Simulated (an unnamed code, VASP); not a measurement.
# KScSe2 in two plane-wave programs, part 2 of 2

One calculation is typed for both programs; each brings its own data sets and cutoff. How far apart do they land? The cell is invented: As first built, before any earlier steps moved the atoms: it takes the ScAgSe2 structure with some of its atoms replaced by other elements, volume scaled by an estimate. It may not be a known or stable phase. The cell comes out of the VASP series on this material, whose earlier steps may have relaxed, scaled or displaced it; both programs get it as it stands.

VASP 6.6.1 and the unnamed code.

So far. Step 4 (Comparison): The walks stopped with 0.00 GPa left in the unnamed code and 0.03 GPa in VASP; each walk ends within a tolerance, so the volume difference is uncertain by about these residues over the bulk modulus, most in soft cells.

## 5. VASP: band structure, HSE06

Level of this step: HSE06; plane waves and PAW (Se, Sc_sv, K_sv); invented cell (VASP).

Levels along a path test the potential and the projectors away from the mesh points.

Input file INCAR:

```
SYSTEM = KScSe2
PREC = Accurate
ENCUT = 400
EDIFF = 1E-06
NELM = 100
ISMEAR = -1
SIGMA = 0.05
LREAL = .FALSE.
ALGO = Normal
LHFCALC = .TRUE.
AEXX = 0.25
GGA = PE
HFSCREEN = 0.2
LASPH = .TRUE.
NBANDS = 22
PRECFOCK = Fast
LORBIT = 11
LWAVE = .FALSE.
LCHARG = .FALSE.
KPAR = 2
```

Input file POSCAR:

```
KScSe2
1.0
    3.9936107685      0.0000000000      0.0000000000
   -1.9968053843      3.4585680172      0.0000000000
    0.0000000000      0.0000000000      7.7827775027
Se Sc K
2 1 1
Direct
    0.3333333300      0.6666666700      0.1935507779
    0.6666666700      0.3333333300      0.8064492221
    0.0000000000      0.0000000000      0.0000000000
    0.0000000000      0.0000000000      0.5000000000
```

Input file KPOINTS:

```
Automatic mesh
0
Gamma
4 4 2
0 0 0
```

Input file KPOINTS_OPT:

```
Line mode
6
Line-mode
Reciprocal
  0.00000000   0.00000000   0.00000000 GAMMA
  0.50000000   0.00000000   0.00000000 M

  0.50000000   0.00000000   0.00000000 M
  0.33333333   0.33333333   0.00000000 K

  0.33333333   0.33333333   0.00000000 K
  0.00000000   0.00000000   0.00000000 GAMMA

  0.00000000   0.00000000   0.00000000 GAMMA
  0.00000000   0.00000000   0.50000000 A

  0.00000000   0.00000000   0.50000000 A
  0.50000000   0.00000000   0.50000000 L

  0.50000000   0.00000000   0.50000000 L
  0.33333333   0.33333333   0.50000000 H

  0.33333333   0.33333333   0.50000000 H
  0.00000000   0.00000000   0.50000000 A

  0.50000000   0.00000000   0.50000000 L
  0.50000000   0.00000000   0.00000000 M

  0.33333333   0.33333333   0.00000000 K
  0.33333333   0.33333333   0.50000000 H
```

The projector-augmented-wave data sets are Se, Sc_sv and K_sv (PBE family, release 64).

Started as:

```bash
mpirun -np 2 vasp_std
```

Numbers of over 12 decimals in the logs are rounded to 6 here.

The log of the run:

```text
[banner, memory and clock lines left out]
running    2 mpi-ranks, on    1 nodes
[...]
LDA part: xc-table for (Slater+PW92), standard interpolation
 found WAVECAR, reading the header
 POSCAR, INCAR and KPOINTS ok, starting setup
[...]
reading WAVECAR
 the WAVECAR file was read successfully
 initial charge from wavefunction
 entering main loop
       N       E                     dE             d eps       ncg     rms          rms(c)
DAV:   1    -0.247258736128E+02   -0.24726E+02   -0.82049E-01   470   0.123E+01    0.304E+00
DAV:   2    -0.246723532793E+02    0.53520E-01   -0.11787E-01   472   0.375E+00    0.191E+00
DAV:   3    -0.246703757787E+02    0.19775E-02   -0.26219E-02   482   0.182E+00    0.120E+00
DAV:   4    -0.246704828649E+02   -0.10709E-03   -0.25305E-03   534   0.341E-01    0.690E-01
[...]
DAV:   8    -0.246697127548E+02    0.10830E-04   -0.91084E-06   458   0.282E-02    0.546E-02
DAV:   9    -0.246697100884E+02    0.26664E-05   -0.36433E-06   436   0.154E-02    0.300E-02
DAV:  10    -0.246697094602E+02    0.62823E-06   -0.12307E-06   310   0.973E-03
   1 F= -.24669709E+02 E0= -.24669709E+02  d E =-.143704E-10
 Start KPOINTS_OPT (optional k-point list driver)
k-point batch [1-8\54]
       N       E                     dE             ncg
DAV:   1    -0.107465820556E+04   -0.54758E+04      360
DAV:   2    -0.344018979023E+04   -0.23655E+04      374
DAV:   3    -0.372667900784E+04   -0.28649E+03      616
DAV:   4    -0.375148519620E+04   -0.24806E+02      496
[...]
DAV:   8    -0.375253729169E+04   -0.75590E-04      546
DAV:   9    -0.375253729307E+04   -0.13803E-05      320
DAV:  10    -0.375253729314E+04   -0.69418E-07      308
[...]
k-point batch [49-54\54]
       N       E                     dE             ncg
DAV:   1     0.692079742666E+03   -0.67396E+04      264
DAV:   2    -0.911252290813E+03   -0.16033E+04      264
DAV:   3    -0.110068487085E+04   -0.18943E+03      458
DAV:   4    -0.111448303792E+04   -0.13798E+02      370
DAV:   5    -0.111506284324E+04   -0.57981E+00      480
DAV:   6    -0.111508532191E+04   -0.22479E-01      384
DAV:   7    -0.111508606326E+04   -0.74135E-03      498
DAV:   8    -0.111508608916E+04   -0.25902E-04      368
DAV:   9    -0.111508608989E+04   -0.72589E-06      266
```

Hardware: 2 MPI ranks of AMD EPYC 7R43 (Zen 3), shared host.

From OUTCAR (step 5):

```text
 POSITION                                       TOTAL-FORCE (eV/Angst)
 -----------------------------------------------------------------------------------
     -0.00000      2.30571      1.50636         0.000000     -0.000000     -0.099580
      1.99681      1.15286      6.27641         0.000000      0.000000      0.099580
      0.00000      0.00000      0.00000        -0.000000      0.000000      0.000000
      0.00000      0.00000      3.89139        -0.000000      0.000000      0.000000
 -----------------------------------------------------------------------------------
    total drift:                                0.000000      0.000003     -0.000003

  FREE ENERGIE OF THE ION-ELECTRON SYSTEM (eV)
  ---------------------------------------------------
  free  energy   TOTEN  =       -24.6697094602 eV

  energy  without entropy=      -24.6697094602  energy(sigma->0) =      -24.66970946

[... 3 further parts left out ...]
[key lines of the parts left out:]
E-fermi :   2.7952
```

The k-mesh is coarse for exact exchange; levels may shift by about 0.1 eV on a finer one. Spin-orbit coupling is off here; it would split degenerate levels, and it lifts a valence top of Se p states by about 0.1 eV.

## 6. The unnamed code: band structure, HSE06

The same cell, functional, mesh and smearing now go to the unnamed code, which takes its cutoff from its data sets.

The cell comes out of the VASP series on this material, whose earlier steps may have relaxed, scaled or displaced it; both programs get it as it stands.

Input file input.yaml:

```yaml
crystal:
  lattice:
    - [3.9936107685, 0.0, 0.0]
    - [-1.9968053843, 3.4585680172, 0.0]
    - [0.0, 0.0, 7.7827775027]
  atoms:
    - { symbol: Se, position: [0.33333333, 0.66666667, 0.1935507779] }
    - { symbol: Se, position: [0.66666667, 0.33333333, 0.8064492221] }
    - { symbol: Sc, position: [0.0, 0.0, 0.0] }
    - { symbol: K, position: [0.0, 0.0, 0.5] }
hamiltonian:
  xc: { exchange: pbe, correlation: pbe, exx: { coeff: 0.25, omega: 0.2 } }
  pseudopotentials: { kind: paw }
kpoints:
  mp_grid: { grid: [4, 4, 2] }
  band_path:
    path:
      - [0.0, 0.0, 0.0]
      - [0.4, 0.0, 0.0]
      - [0.5, 0.0, 0.0]
      - [0.4, 0.2, 0.0]
      - [0.2, 0.2, 0.0]
      - [0.0, 0.0, 0.1]
      - [0.0, 0.0, 0.5]
      - [0.4, 0.0, 0.5]
      - [0.4, 0.2, 0.5]
      - [0.2, 0.2, 0.5]
      - [0.5, 0.0, 0.4]
      - [0.33333, 0.33333, 0.0]
      - [0.33333, 0.33333, 0.5]
    npoints: 1
scf:
  occupations: { method: fermi_dirac, width: 0.05 }
  n_extra_bands: 8
output:
  forces: true
  stress: true
  eigenvalues: true
```

Started as:

```bash
dft run input.yaml --threads 4 --pin off --max-ram 9216MiB --backend cpu --events-out ev --progress --plain --runs-dir out
```

The log of the run:

```text
[...]
--- Band table (eV; the first three rows and the last of 8) ---
  k-point 0: bands = [... 22 lower, 4.4888, 5.6254, 6.2915, 6.2915, 9.1406, 9.3723, 9.3723, 10.2780, ... 4 higher]
  k-point 1: bands = [... 22 lower, 4.5256, 4.6938, 6.2018, 6.2018, 9.3913, 9.3913, 9.6837, 11.1524, ... 4 higher]
  k-point 2: bands = [... 22 lower, 4.1277, 4.5405, 5.5099, 5.5280, 9.0430, 9.8690, 10.0715, 10.7039, ... 4 higher]
  k-point 7: bands = [... 22 lower, 3.8831, 4.2709, 4.4139, 4.9059, 9.6164, 9.8415, 10.2629, 10.6854, ... 4 higher]
[key lines of the parts left out:]
Free energy (F): -14622.748568 eV
Fermi energy:    7.487845 eV
P = ⅓ Tr σ = -0.7554 GPa (-7.554 kbar)
```

Run time: 50 s. Hardware: 4 threads of Arm Neoverse V1, shared host; peak memory 1.2 GiB.

## 7. Differences

What differs besides the data sets and the points named for the pairs above, as far as they apply: exact exchange at q = 0 is treated differently, which shows on coarse meshes; VASP keeps PBE cores, the unnamed code makes them for the functional; VASP takes a coarser grid for exact exchange (PRECFOCK = Fast). Total energies have different zeros and are not compared.

The two programs side by side:

```tsv
quantity	unnamed code	VASP	difference
gap over the path points (eV)	2.411	2.418	-0.007
```

Forces (eV/Å; atoms numbered as in POSCAR):

```tsv
atom	unnamed code x, y, z	VASP x, y, z
Se1	0.000, 0.000, -0.103	0.000, 0.000, -0.100
Se2	0.000, 0.000, 0.103	0.000, 0.000, 0.100
Sc3	0.000, 0.000, 0.000	0.000, 0.000, 0.000
K4	0.000, 0.000, 0.000	0.000, 0.000, 0.000
```

Levels at points of the path, from each program's valence-band top (eV; 4 filled, then empty):

```tsv
k (reciprocal lattice)	unnamed code	VASP
0.000 0.000 0.000	-1.80 -0.67 0.00 0.00 2.85 3.08 3.08	-1.80 -0.67 0.00 0.00 2.86 3.09 3.09
0.400 0.000 0.000	-2.28 -1.73 -1.39 -1.19 2.48 3.98 4.09	-2.28 -1.73 -1.39 -1.19 2.49 3.99 4.10
0.500 0.000 0.000	-2.03 -1.73 -1.65 -1.27 2.41 4.01 4.08	-2.03 -1.73 -1.64 -1.27 2.42 4.02 4.08
0.400 0.200 0.000	-2.50 -1.89 -1.73 -1.70 3.09 3.94 3.94	-2.49 -1.88 -1.73 -1.70 3.10 3.94 3.94
0.200 0.200 0.000	-2.48 -2.02 -1.44 -1.10 3.14 3.58 4.04	-2.48 -2.02 -1.43 -1.09 3.15 3.59 4.05
0.000 0.000 0.100	-1.80 -0.76 -0.01 -0.01 2.92 3.08 3.08	-1.80 -0.75 -0.01 -0.01 2.93 3.09 3.09
0.000 0.000 0.500	-1.77 -1.60 -0.09 -0.09 3.10 3.10 3.39	-1.77 -1.59 -0.09 -0.09 3.11 3.11 3.40
0.400 0.000 0.500	-2.06 -1.69 -1.37 -1.24 2.55 3.98 4.02	-2.06 -1.69 -1.37 -1.24 2.56 3.99 4.02
0.400 0.200 0.500	-2.40 -2.00 -1.77 -1.69 3.14 3.94 3.96	-2.40 -2.00 -1.77 -1.69 3.15 3.94 3.96
0.200 0.200 0.500	-2.15 -2.02 -1.52 -1.06 3.25 3.34 4.00	-2.15 -2.02 -1.51 -1.05 3.26 3.35 4.01
```

The forces differ by 1.3 meV/Å r.m.s., which is 3.1 % of the r.m.s. force of 0.04 eV/Å (both taken over all components). Among the levels compared (up to four filled and three empty ones at each point), filled levels agree within 6 meV and empty ones within 9 meV.

## 8. Outcome

| Property | Result |
| --- | --- |
| difference in volume (relaxation of cell and atoms, PBE) | -0.15 % |
| difference in gap over the path points (band structure, HSE06) | -0.0069 eV |

In words: The difference in volume is -0.15 % (relaxation of cell and atoms, PBE), within the 1.2 % picked in this series as the mark of a large difference, as far as the stopping tolerances let one tell. Differences of this kind measure data sets and numerical settings, not the functional's error against experiment.

[Lines on the potential files, build, host, timing and source positions are cut from VASP's logs without a mark.]

[Logs are printed without paths, hosts, clocks, repeated set-up lines and the standing remarks that a program may print on its own settings, such as how far it seeks lower states.]

[Hosts, paths, dates, database ids (printed as entryN), source tags and the programs' standing remarks are cut or masked in the printed files.]
